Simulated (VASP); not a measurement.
# Mo2WSe6 in VASP: further runs, part 2 of 2

VASP 6.6.1. Earlier steps stand in the parts before.

### 3 Single point, LDA

File INCAR:

```
SYSTEM = Mo2WSe6
ALGO = Normal
EDIFF = 1E-6
ENCUT = 520
GGA = CA
ISIF = 2
ISMEAR = -1
LASPH = .TRUE.
LCHARG = .TRUE.
LELF = .TRUE.
LREAL = .FALSE.
LVHAR = .TRUE.
LWAVE = .FALSE.
NBANDS = 49
NELM = 60
PREC = Accurate
SIGMA = 0.05
```

File KPOINTS:

```
k-points
0
G
  9 9 1
  0 0 0
```

File POSCAR:

```
Mo2WSe6
1.0
    3.3259023269      0.0000000000      0.0000000000
   -1.6629511635      2.8803159056      0.0000000000
    0.0000000000      0.0000000000     30.6813670000
W Mo Se
1 2 6
Direct
    0.0000000000      0.0000000000      0.5783430000
    0.3333333333      0.6666666667      0.3469990000
    0.0000000000      0.0000000000      0.1156290000
    0.0000000000      0.0000000000      0.2924800000
    0.3333333333      0.6666666667      0.6330920000
    0.3333333333      0.6666666667      0.1701350000
    0.3333333333      0.6666666667      0.5235670000
    0.3333333333      0.6666666667      0.0611490000
    0.0000000000      0.0000000000      0.4014470000
```

Potentials or basis: VASP PAW LDA potentials, release 64 (W_sv, Mo_sv, Se).

Launch:

```bash
> cat potpaw_LDA.64/W_sv/POTCAR potpaw_LDA.64/Mo_sv/POTCAR potpaw_LDA.64/Se/POTCAR > POTCAR
> mpirun -np 1 vasp_std > vasp.out
```

OUTCAR:

```text
SYSTEM = Mo2WSe6
   EDIFF = 1E-6
   ENCUT = 520
   GGA = CA
   ISIF = 2
   ISMEAR = -1
   LASPH = .TRUE.
   LREAL = .FALSE.
   NELM = 60
   PREC = Accurate

 ion  position               nearest neighbor table
   1  0.000  0.000  0.578-   5 2.55   5 2.55   5 2.55   7 2.55   7 2.55   7 2.55
   2  0.333  0.667  0.347-   9 2.55   9 2.55   9 2.55   4 2.55   4 2.55   4 2.55
   3  0.000  0.000  0.116-   8 2.55   8 2.55   8 2.55   6 2.55   6 2.55   6 2.55
   4  0.000  0.000  0.292-   2 2.55   2 2.55   2 2.55
   5  0.333  0.667  0.633-   1 2.55   1 2.55   1 2.55
   6  0.333  0.667  0.170-   3 2.55   3 2.55   3 2.55
   7  0.333  0.667  0.524-   1 2.55   1 2.55   1 2.55
   8  0.333  0.667  0.061-   3 2.55   3 2.55   3 2.55
   9  0.000  0.000  0.401-   2 2.55   2 2.55   2 2.55

  LATTYP: Found a hexagonal cell.
 ALAT       =     3.3259023269
 C/A-ratio  =     9.2249753554

  Lattice vectors:

 A1 = (   3.3259023269,   0.0000000000,   0.0000000000)
 A2 = (  -1.6629511635,   2.8803159056,   0.0000000000)
 A3 = (   0.0000000000,   0.0000000000,  30.6813670000)

Analysis of symmetry for initial positions (statically):
=====================================================================
 Subroutine PRICEL returns:
 Original cell was already a primitive cell.

 Routine SETGRP: Setting up the symmetry group for a
 hexagonal supercell.

 Subroutine GETGRP returns: Found  6 space group operations
 (whereof  6 operations were pure point group operations)
 out of a pool of 24 trial point group operations.

The static configuration has the point symmetry C_3v.

Analysis of symmetry for dynamics (positions and initial velocities):
=====================================================================
 Subroutine PRICEL returns:
 Original cell was already a primitive cell.

 Routine SETGRP: Setting up the symmetry group for a
 hexagonal supercell.

 Subroutine GETGRP returns: Found  6 space group operations
 (whereof  6 operations were pure point group operations)
 out of a pool of 24 trial point group operations.

The dynamic configuration has the point symmetry C_3v.

 Subroutine INISYM returns: Found  6 space group operations
 (whereof  6 operations are pure point group operations),
 and found     1 'primitive' translations

----------------------------------------------------------------------------------------

                                     Primitive cell

  volume of cell :     293.9167

  direct lattice vectors                    reciprocal lattice vectors
     3.325902327  0.000000000  0.000000000     0.300670285  0.173592070  0.000000000
    -1.662951164  2.880315906  0.000000000     0.000000000  0.347184140  0.000000000
     0.000000000  0.000000000 30.681367000     0.000000000  0.000000000  0.032593072

  length of vectors
     3.325902327  3.325902327 30.681367000     0.347184140  0.347184140  0.032593072

  position of ions in fractional coordinates (direct lattice)
     0.000000000  0.000000000  0.578343000
     0.333333333  0.666666667  0.346999000
     0.000000000  0.000000000  0.115629000
     0.000000000  0.000000000  0.292480000
     0.333333333  0.666666667  0.633092000
[... 51 lines left out ...]
  0.222222  0.111111  0.000000     12.000000
  0.333333  0.111111  0.000000     12.000000
  0.444444  0.111111  0.000000      6.000000
  0.222222  0.222222  0.000000      6.000000
  0.333333  0.222222  0.000000     12.000000
  0.333333  0.333333  0.000000      2.000000
   k-points           NKPTS =     12   k-points in BZ     NKDIM =     12   number of bands    NBANDS=     49
   number of dos      NEDOS =    301   number of ions     NIONS =      9
   total plane-waves  NPLWV = 188160
   dimension x,y,z NGX =    28 NGY =   28 NGZ =  240
   dimension x,y,z NGXF=    56 NGYF=   56 NGZF=  480
   ions per type =               1   2   6
   NGX,Y,Z   is equivalent  to a cutoff of  14.00, 14.00, 13.00 a.u.
   NGXF,Y,Z  is equivalent  to a cutoff of  27.99, 27.99, 26.01 a.u.
 SYSTEM =  Mo2WSe6
   PREC   = accura    normal or accurate (medium, high low for compatibility)
   ISTART =      0    job   : 0-new  1-cont  2-samecut
   ICHARG =      2    charge: 1-file 2-atom 10-const
   ISPIN  =      1    spin polarized calculation?
   LNONCOLLINEAR =      F non collinear calculations
   LSORBIT =      F    spin-orbit coupling
   LASPH  =      T    aspherical Exc in radial PAW
   ENCUT  =  520.0 eV  38.22 Ry    6.18 a.u.   6.18  6.18 57.05*2*pi/ulx,y,z
   NELM   =     60;   NELMIN=  2; NELMDL= -5     # of ELM steps
   EDIFF  = 0.1E-05   stopping-criterion for ELM
   LREAL  =      F    real-space projection
   EDIFFG = 0.1E-04   stopping-criterion for IOM
   NSW    =      0    number of steps for IOM
   IBRION =     -1    ionic relax: 0-MD 1-quasi-New 2-CG
   NFREE  =      0    steps in history (QN), initial steepest desc. (CG)
   ISIF   =      2    stress and relaxation
   ISYM   =      2    0-nonsym 1-usesym 2-fastsym
   POTIM  = 0.5000    time-step for ionic-motion
   TEBEG  =    0.0;   TEEND  =   0.0 temperature during run
   PSTRESS=    0.0 pullay stress
   NELECT =      78.0000    total number of electrons
   NUPDOWN=      -1.0000    fix difference up-down
   EMIN   =  10.00;   EMAX   =-10.00  energy-range for DOS
   EFERMI =   0.00;   METHOD = LEGACY
   ISMEAR =    -1;   SIGMA  =   0.05  broadening in eV -4-tet -1-fermi 0-gaus
   EFERMI_NEDOS =   21; number of points for ismear=-14 and -15
   IALGO  =     38    algorithm
   IMIX   =      4    mixing-type and parameters
     AMIX     =   0.40;   BMIX     =  1.00
     AMIX_MAG =   1.60;   BMIX_MAG =  1.00
  volume/ion in A,a.u.               =      32.66       220.38
  Fermi-wavevector in a.u.,A,eV,Ry     =   1.052038  1.988064 15.058721  1.106785
  Thomas-Fermi vector in A             =   2.187105
   LORBIT       =      0    0 simple, 1 ext, 2 COOP (PROOUT), +10 PAW based schemes
   GGA     = CA    functional components
   LHFCALC =     F    Hartree Fock is set to
   AEXX    =    0.0000 exact exchange contribution
   IVDW    =     0    specifies the selected vdW correction
   LEPSILON=     F    determine dielectric tensor
   LRPA    =     F    only Hartree local field effects (RPA)
 non-spin polarized calculation
  energy-cutoff  :      520.00
  volume of cell :      293.92
 maximum number of plane-waves:      7952
 NGX is ok and might be reduce to    28
   NGX = 13   NGY = 13   NGZ =115

 number of electron      78.0000000 magnetization

 Free energy of the ion-electron system (eV)
  ---------------------------------------------------
  ext. energy  EPLUGINS =         0.00000000
  ---------------------------------------------------
  free energy    TOTEN  =       -69.08023136 eV

  energy without entropy =      -69.08023066  energy(sigma->0) =      -69.08023101

 E-fermi :   2.3124     XC(G=0):  -7.3826

 val. band max:        1.7290470155   @ k =   0.3333   0.3333   0.0000
 cond. band min:       2.9658584962   @ k =   0.3333   0.3333   0.0000
 fundamental gap:      1.2368114807
 Fermi energy:         2.3123946385

 k-point     1 :       0.0000    0.0000    0.0000
  band No.  band energies     occupation
      1     -71.8913      2.00000
      2     -58.9543      2.00000
      3     -58.9524      2.00000
      4     -36.3692      2.00000
      5     -36.2569      2.00000
      6     -36.2569      2.00000
[... 613 lines left out ...]
     48       5.1259      0.00000
     49       5.7775      0.00000

------------------------ aborting loop because EDIFF is reached ----------------------------------------

  FORCE on cell =-STRESS in cart. coord.  units (eV):
  Direction    XX          YY          ZZ          XY          YZ          ZX
  --------------------------------------------------------------------------------------
  -------------------------------------------------------------------------------------
  Total       -8.1408992     -8.1408992     -7.4065325      0.0000000      0.0000000     -0.0000000
  in kB      -44.3770717    -44.3770717    -40.3739459      0.0000000      0.0000000     -0.0000000
  external PRESSURE =     -43.0426964 kB  Pullay stress =       0.0000000 kB

 VOLUME and BASIS-vectors are now :
 -----------------------------------------------------------------------------
  energy-cutoff  :      520.00
  volume of cell :      293.92
      direct lattice vectors                 reciprocal lattice vectors
     3.325902327  0.000000000  0.000000000     0.300670285  0.173592070  0.000000000
    -1.662951164  2.880315906  0.000000000     0.000000000  0.347184140  0.000000000
     0.000000000  0.000000000 30.681367000     0.000000000  0.000000000  0.032593072

 POSITION                                       TOTAL-FORCE (eV/Angst)
 -----------------------------------------------------------------------------------
      0.00000      0.00000     17.74435        -0.000000      0.000000     -0.005090
     -0.00000      1.92021     10.64640         0.000000     -0.000000     -0.026954
      0.00000      0.00000      3.54766        -0.000000      0.000000      0.003786
      0.00000      0.00000      8.97369        -0.000000      0.000000      0.579031
     -0.00000      1.92021     19.42413        -0.000000      0.000000     -0.672659
     -0.00000      1.92021      5.21997         0.000000      0.000000     -0.573907
     -0.00000      1.92021     16.06375         0.000000     -0.000000      0.586605
     -0.00000      1.92021      1.87613        -0.000000     -0.000000      0.662336
      0.00000      0.00000     12.31694        -0.000000      0.000000     -0.553148
 -----------------------------------------------------------------------------------
    total drift:                                0.000001     -0.000000     -0.000031

  FREE ENERGIE OF THE ION-ELECTRON SYSTEM (eV)
  ---------------------------------------------------
  free  energy   TOTEN  =       -69.0802313634 eV

  energy  without entropy=      -69.0802306622  energy(sigma->0) =      -69.08023101
```

Wall time 6.8 min (1 thread of Intel Xeon 6975P-C, shared host); peak memory 0.44 GiB.

Results:

| Quantity | Value |
| --- | --- |
| Free energy | -69.0802 eV |
| Largest force | 0.673 eV/Å |
| Band gap on the k mesh | 1.24 eV, direct |

Forces on the atoms (eV/Å):
```
W    0.000  0.000 -0.005
Mo   0.000  0.000 -0.027
Mo   0.000  0.000  0.004
Se   0.000  0.000  0.579
Se   0.000  0.000 -0.673
Se   0.000  0.000 -0.574
Se   0.000  0.000  0.587
Se   0.000  0.000  0.662
Se   0.000  0.000 -0.553
```

Caveat: spin-orbit coupling is left out, which moves the levels of the heavy elements.
